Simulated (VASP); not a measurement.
# CsPbBr3 (Pm-3m) in VASP: settings compared

Aim: see how the results for CsPbBr3 move with the level of theory and the settings. Levels: HSE06, HF. Tasks: single point.

Program: VASP 6.6.1. These are calculated values, not measurements. Logs are shortened: lines on timing, memory, paths and dates and some standing lists are left out, and cuts for length are marked.

**1. The cell of the first run**

Symmetry: Pm-3m, No. 221, cubic system. Conventional cell: a = 5.949 Å, b = 5.949 Å, c = 5.949 Å, α = 90.00°, β = 90.00°, γ = 90.00°. Within 5.5 Å of Cs (site symmetry m-3m) lie 12 Br at 4.21 Å and 8 Pb at 5.15 Å. Within 3.9 Å of Pb (site symmetry m-3m) lie 6 Br at 2.97 Å. Br (site symmetry 4/mmm) has 2 Pb at 2.97 Å within 3.9 Å.

**2. Single point, HSE06**

Contents of POSCAR:

```
CsPbBr3
1.0
    5.9486308200      0.0000000000      0.0000000000
    0.0000000000      5.9486308200      0.0000000000
    0.0000000000      0.0000000000      5.9486308200
Cs Pb Br
1 1 3
Direct
    0.0000000000      0.0000000000      0.0000000000
    0.5000000000      0.5000000000      0.5000000000
    0.5000000000      0.5000000000      0.0000000000
    0.5000000000      0.0000000000      0.5000000000
    0.0000000000      0.5000000000      0.5000000000
```

Contents of INCAR.step1:

```
SYSTEM = CsPbBr3
PREC = Accurate ; ENCUT = 520
EDIFF = 1E-5 ; ISMEAR = 0
SIGMA = 0.01 ; LREAL = .False.
LASPH = .True. ; NELM = 80
ALGO = Normal ; ISIF = 2
LWAVE = .True. ; LCHARG = .False.
NBANDS = 30 ; GGA = PE
LUSENCCL = .False.
```

Contents of INCAR.step2:

```
SYSTEM = CsPbBr3
PREC = Accurate ; ENCUT = 520
EDIFF = 1E-6 ; ISMEAR = 0
SIGMA = 0.01 ; LREAL = .False.
LASPH = .True. ; NELM = 80
ALGO = Normal ; ISIF = 2
LWAVE = .False. ; LCHARG = .False.
GGA = PE ; LHFCALC = .True.
HFSCREEN = 0.2079 ; PRECFOCK = Fast
NBANDS = 30 ; ISTART = 1
LUSENCCL = .False.
```

Contents of KPOINTS:

```
regular mesh
0
Gamma
  2 2 2
  0 0 0
```

Potentials or basis: VASP PAW PBE potentials, release 64 (Cs_sv, Pb_d, Br).

Started as:

```bash
> cat potpaw_PBE.64/Cs_sv/POTCAR potpaw_PBE.64/Pb_d/POTCAR potpaw_PBE.64/Br/POTCAR > POTCAR
> cp INCAR.step1 INCAR
> mpirun -np 1 vasp_std > vasp.out
> cp INCAR.step2 INCAR
> mpirun -np 1 vasp_std > vasp.out
```

OUTCAR:

```text
SYSTEM = CsPbBr3
   PREC = Accurate
   ENCUT = 520
   EDIFF = 1E-6
   ISMEAR = 0
   LREAL = .False.
   LASPH = .True.
   NELM = 80
   ISIF = 2
   GGA = PE
   LHFCALC = .True.
   HFSCREEN = 0.2079
   PRECFOCK = Fast
   ISTART = 1

 ion  position               nearest neighbor table
   1  0.000  0.000  0.000-
   2  0.500  0.500  0.500-   3 2.97   4 2.97   5 2.97   3 2.97   4 2.97   5 2.97
   3  0.500  0.500  0.000-   2 2.97   2 2.97
   4  0.500  0.000  0.500-   2 2.97   2 2.97
   5  0.000  0.500  0.500-   2 2.97   2 2.97

  LATTYP: Found a simple cubic cell.
 ALAT       =     5.9486308200

  Lattice vectors:

 A1 = (   5.9486308200,   0.0000000000,   0.0000000000)
 A2 = (   0.0000000000,   5.9486308200,   0.0000000000)
 A3 = (   0.0000000000,   0.0000000000,   5.9486308200)

Analysis of symmetry for initial positions (statically):
=====================================================================
 Subroutine PRICEL returns:
 Original cell was already a primitive cell.

 Routine SETGRP: Setting up the symmetry group for a
 simple cubic supercell.

 Subroutine GETGRP returns: Found 48 space group operations
 (whereof 48 operations were pure point group operations)
 out of a pool of 48 trial point group operations.

The static configuration has the point symmetry O_h .

Analysis of symmetry for dynamics (positions and initial velocities):
=====================================================================
 Subroutine PRICEL returns:
 Original cell was already a primitive cell.

 Routine SETGRP: Setting up the symmetry group for a
 simple cubic supercell.

 Subroutine GETGRP returns: Found 48 space group operations
 (whereof 48 operations were pure point group operations)
 out of a pool of 48 trial point group operations.

The dynamic configuration has the point symmetry O_h .

 Subroutine INISYM returns: Found 48 space group operations
 (whereof 48 operations are pure point group operations),
 and found     1 'primitive' translations

----------------------------------------------------------------------------------------

                                     Primitive cell

  volume of cell :     210.4995

  direct lattice vectors                    reciprocal lattice vectors
     5.948630820  0.000000000  0.000000000     0.168105910  0.000000000  0.000000000
     0.000000000  5.948630820  0.000000000     0.000000000  0.168105910  0.000000000
     0.000000000  0.000000000  5.948630820     0.000000000  0.000000000  0.168105910

  length of vectors
     5.948630820  5.948630820  5.948630820     0.168105910  0.168105910  0.168105910

  position of ions in fractional coordinates (direct lattice)
     0.000000000  0.000000000  0.000000000
     0.500000000  0.500000000  0.500000000
     0.500000000  0.500000000  0.000000000
     0.500000000  0.000000000  0.500000000
     0.000000000  0.500000000  0.500000000

  ion indices of the primitive-cell ions
   primitive index   ion index
                 1           1
                 2           2
                 3           3
                 4           4
                 5           5

----------------------------------------------------------------------------------------

 KPOINTS: regular mesh

Automatic generation of k-mesh.
 Grid dimensions read from file:
 generate k-points for:    2    2    2

 Generating k-lattice:

  Cartesian coordinates                     Fractional coordinates (reciprocal lattice)
     0.084052955  0.000000000  0.000000000     0.500000000  0.000000000  0.000000000
     0.000000000  0.084052955  0.000000000     0.000000000  0.500000000  0.000000000
     0.000000000  0.000000000  0.084052955     0.000000000  0.000000000  0.500000000

  Length of vectors
     0.084052955  0.084052955  0.084052955

  Shift w.r.t. Gamma in fractional coordinates (k-lattice)
     0.000000000  0.000000000  0.000000000

 Subroutine IBZKPT returns following result:
 ===========================================

 Found      4 irreducible k-points:

 Following reciprocal coordinates:
            Coordinates               Weight
  0.000000  0.000000  0.000000      1.000000
  0.500000  0.000000  0.000000      3.000000
  0.500000  0.500000  0.000000      3.000000
  0.500000  0.500000  0.500000      1.000000
   k-points           NKPTS =      4   k-points in BZ     NKDIM =      8   number of bands    NBANDS=     30
   number of dos      NEDOS =    301   number of ions     NIONS =      5
   total plane-waves  NPLWV = 110592
   dimension x,y,z NGX =    48 NGY =   48 NGZ =   48
   dimension x,y,z NGXF=    96 NGYF=   96 NGZF=   96
   ions per type =               1   1   3
   NGX,Y,Z   is equivalent  to a cutoff of  13.41, 13.41, 13.41 a.u.
   NGXF,Y,Z  is equivalent  to a cutoff of  26.83, 26.83, 26.83 a.u.
 SYSTEM =  CsPbBr3
   PREC   = accura    normal or accurate (medium, high low for compatibility)
   ISTART =      1    job   : 0-new  1-cont  2-samecut
   ICHARG =      0    charge: 1-file 2-atom 10-const
   ISPIN  =      1    spin polarized calculation?
   LNONCOLLINEAR =      F non collinear calculations
   LSORBIT =      F    spin-orbit coupling
   LASPH  =      T    aspherical Exc in radial PAW
   ENCUT  =  520.0 eV  38.22 Ry    6.18 a.u.  11.06 11.06 11.06*2*pi/ulx,y,z
   NELM   =     80;   NELMIN=  2; NELMDL=  0     # of ELM steps
   EDIFF  = 0.1E-05   stopping-criterion for ELM
   LREAL  =      F    real-space projection
   EDIFFG = 0.1E-04   stopping-criterion for IOM
   NSW    =      0    number of steps for IOM
   IBRION =     -1    ionic relax: 0-MD 1-quasi-New 2-CG
   NFREE  =      0    steps in history (QN), initial steepest desc. (CG)
   ISIF   =      2    stress and relaxation
   ISYM   =      3    0-nonsym 1-usesym 2-fastsym
   POTIM  = 0.5000    time-step for ionic-motion
   TEBEG  =    0.0;   TEEND  =   0.0 temperature during run
   PSTRESS=    0.0 pullay stress
   NELECT =      44.0000    total number of electrons
   NUPDOWN=      -1.0000    fix difference up-down
   EMIN   =  10.00;   EMAX   =-10.00  energy-range for DOS
   EFERMI =   0.00;   METHOD = LEGACY
   ISMEAR =     0;   SIGMA  =   0.01  broadening in eV -4-tet -1-fermi 0-gaus
   EFERMI_NEDOS =   21; number of points for ismear=-14 and -15
   IALGO  =     38    algorithm
   IMIX   =      1    mixing-type and parameters
     AMIX     =   0.40;   BMIX     =  1.00
     AMIX_MAG =   1.60;   BMIX_MAG =  1.00
  volume/ion in A,a.u.               =      42.10       284.10
  Fermi-wavevector in a.u.,A,eV,Ry     =   0.971573  1.836006 12.843271  0.943954
  Thomas-Fermi vector in A             =   2.101801
   LORBIT       =      0    0 simple, 1 ext, 2 COOP (PROOUT), +10 PAW based schemes
   GGA     = PE    functional components
   LHFCALC =     T    Hartree Fock is set to
   PRECFOCK=fast      Normal, Fast or Accurate (Low or Medium for compatibility)
   ENCUT4O =  -1.0   cutoff for four orbital integrals eV
   NKREDX  =     1    reduce k-point grid by
   NKREDY  =     1    reduce k-point grid by
   NKREDZ  =     1    reduce k-point grid by
   AEXX    =    0.2500 exact exchange contribution
   HFSCREEN=    0.2079 screening length (either q_TF or 0.3 A-1)
   HFSCREENC=   0.2079 screening length for correlation (either q_TF or 0.3 A-1)
   ENCUTFOCK=  -1.0 apply spherical cutoff to Coloumb kernel
   IVDW    =     0    specifies the selected vdW correction
   LEPSILON=     F    determine dielectric tensor
   LRPA    =     F    only Hartree local field effects (RPA)
 non-spin polarized calculation
 Gauss-broadening in eV      SIGMA  =   0.01
  energy-cutoff  :      520.00
  volume of cell :      210.50
 maximum number of plane-waves:      5702
 NGX is ok and might be reduce to    48
  NGX = 24; NGY = 24; NGZ = 24

 number of electron      43.9999990 magnetization

 Free energy of the ion-electron system (eV)
  ---------------------------------------------------
  ext. energy  EPLUGINS =         0.00000000
  ---------------------------------------------------
  free energy    TOTEN  =       -18.30318881 eV

  energy without entropy =      -18.30318881  energy(sigma->0) =      -18.30318881

 E-fermi :   0.4275     XC(G=0):  -6.2678

 val. band max:        0.3604787459   @ k =   0.5000   0.5000   0.5000
 cond. band min:       2.7366315771   @ k =   0.5000   0.5000   0.5000
 fundamental gap:      2.3761528312
 Fermi energy:         0.4275004412

 k-point     1 :       0.0000    0.0000    0.0000
  band No.  band energies     occupation
      1     -22.5637      2.00000
      2     -18.1644      2.00000
      3     -18.1644      2.00000
      4     -18.0295      2.00000
      5     -18.0295      2.00000
      6     -18.0295      2.00000
[... 22 lines left out ...]
     29       7.2452      0.00000
     30       7.2453      0.00000

 k-point     2 :       0.5000    0.0000    0.0000
  band No.  band energies     occupation
      1     -22.5628      2.00000
      2     -18.1643      2.00000
      3     -18.1185      2.00000
      4     -18.0305      2.00000
      5     -18.0305      2.00000
      6     -18.0295      2.00000
[... 22 lines left out ...]
     29       6.8802      0.00000
     30       7.6852      0.00000

 k-point     3 :       0.5000    0.5000    0.0000
  band No.  band energies     occupation
      1     -22.5619      2.00000
      2     -18.1423      2.00000
      3     -18.0924      2.00000
      4     -18.0315      2.00000
      5     -18.0304      2.00000
      6     -18.0304      2.00000
[... 22 lines left out ...]
     29       7.5652      0.00000
     30       7.5653      0.00000

 k-point     4 :       0.5000    0.5000    0.5000
  band No.  band energies     occupation
      1     -22.5612      2.00000
      2     -18.0923      2.00000
      3     -18.0923      2.00000
      4     -18.0315      2.00000
      5     -18.0315      2.00000
      6     -18.0315      2.00000
[... 22 lines left out ...]
     29       6.6250      0.00000
     30       7.8949      0.00000

------------------------ aborting loop because EDIFF is reached ----------------------------------------

  FORCE on cell =-STRESS in cart. coord.  units (eV):
  Direction    XX          YY          ZZ          XY          YZ          ZX
  --------------------------------------------------------------------------------------
  -------------------------------------------------------------------------------------
  Total        1.6528778      1.6528778      1.6528778     -0.0000000      0.0000000     -0.0000000
  in kB       12.5805686     12.5805686     12.5805686     -0.0000000      0.0000000     -0.0000000
  external PRESSURE =      12.5805686 kB  Pullay stress =       0.0000000 kB

 VOLUME and BASIS-vectors are now :
 -----------------------------------------------------------------------------
  energy-cutoff  :      520.00
  volume of cell :      210.50
      direct lattice vectors                 reciprocal lattice vectors
     5.948630820  0.000000000  0.000000000     0.168105910  0.000000000  0.000000000
     0.000000000  5.948630820  0.000000000     0.000000000  0.168105910  0.000000000
     0.000000000  0.000000000  5.948630820     0.000000000  0.000000000  0.168105910

 POSITION                                       TOTAL-FORCE (eV/Angst)
 -----------------------------------------------------------------------------------
      0.00000      0.00000      0.00000         0.000000      0.000000      0.000000
      2.97432      2.97432      2.97432         0.000000      0.000000      0.000000
      2.97432      2.97432      0.00000         0.000000      0.000000      0.000000
      2.97432      0.00000      2.97432         0.000000      0.000000      0.000000
      0.00000      2.97432      2.97432         0.000000      0.000000      0.000000
 -----------------------------------------------------------------------------------
    total drift:                               -0.000000     -0.000002      0.000002

  FREE ENERGIE OF THE ION-ELECTRON SYSTEM (eV)
  ---------------------------------------------------
  free  energy   TOTEN  =       -18.3031888110 eV

  energy  without entropy=      -18.3031888110  energy(sigma->0) =      -18.30318881
```

It took 2.7 min on 1 × NVIDIA H100 80GB with 1 thread of AMD EPYC 7R13 (Zen 3), shared host; peak memory 1.4 GiB.

Results:

```
Free energy            : -18.3032 eV
Pressure               : 1.3 GPa
Band gap on the k mesh : 2.38 eV
```

Caveat: the k points lie up to 0.53 Å⁻¹ apart; the PAW data sets were made with another functional, which shifts forces and pressure a little; spin-orbit coupling is left out, which moves the levels of the heavy elements. A k mesh can miss the band edges.

**3. Single point, HF**

POSCAR is that of step 2.

Contents of INCAR.step1:

```
SYSTEM = CsPbBr3
  ALGO = Normal
  EDIFF = 1E-5
  ENCUT = 520
  GGA = PE
  ISIF = 2
  ISMEAR = 0
  LASPH = .TRUE.
  LREAL = .FALSE.
  LUSENCCL = .FALSE.
  LWAVE = .TRUE.
  NBANDS = 30
  NELM = 100
  PREC = Accurate
  SIGMA = 0.01
```

Contents of INCAR.step2:

```
SYSTEM = CsPbBr3
  AEXX = 1.0
  AGGAC = 0.0
  ALDAC = 0.0
  ALGO = Normal
  EDIFF = 1E-6
  ENCUT = 520
  GGA = PE
  ISIF = 2
  ISMEAR = 0
  ISTART = 1
  LASPH = .TRUE.
  LCHARG = .TRUE.
  LELF = .TRUE.
  LHFCALC = .TRUE.
  LREAL = .FALSE.
  LUSENCCL = .FALSE.
  LVHAR = .TRUE.
  LWAVE = .FALSE.
  NBANDS = 30
  NELM = 100
  PREC = Accurate
  PRECFOCK = Fast
  SIGMA = 0.01
```

Contents of KPOINTS:

```
k-points
0
G
  2 2 2
  0 0 0
```

Potentials or basis: VASP PAW PBE potentials, release 64 (Cs_sv, Pb_d, Br).

Started as:

```bash
> cat potpaw_PBE.64/Cs_sv/POTCAR potpaw_PBE.64/Pb_d/POTCAR potpaw_PBE.64/Br/POTCAR > POTCAR
> cp INCAR.step1 INCAR
> mpirun -np 1 vasp_std > vasp.out
> cp INCAR.step2 INCAR
> mpirun -np 1 vasp_std > vasp.out
```

Wall time 3.4 min (1 × NVIDIA H100 80GB with 1 thread of AMD EPYC 7R13 (Zen 3), shared host); peak memory 1.4 GiB.

The run converged. Its results:

* Free energy: -32.5165 eV
* Pressure: 3.0 GPa
* Band gap on the k mesh: 8.02 eV

Levels at points of the mesh, in eV from the valence-band top:
| k point | band 20 | band 21 | band 22 | band 23 | band 24 | band 25 |
| --- | --- | --- | --- | --- | --- | --- |
| (0.00, 0.00, 0.00) | -3.24 | -3.24 | -3.24 | 9.24 | 10.40 | 10.40 |
| (0.50, 0.00, 0.00) | -3.38 | -3.38 | -2.10 | 9.22 | 10.83 | 11.33 |
| (0.50, 0.50, 0.00) | -3.54 | -2.85 | -0.99 | 8.64 | 8.64 | 11.70 |
| (0.50, 0.50, 0.50) | -2.84 | -2.84 | 0.00 | 8.02 | 8.02 | 8.02 |

Caveat: the k points lie up to 0.53 Å⁻¹ apart; the PAW data sets were made with another functional, which shifts forces and pressure a little; spin-orbit coupling is left out, which moves the levels of the heavy elements. A k mesh can miss the band edges.
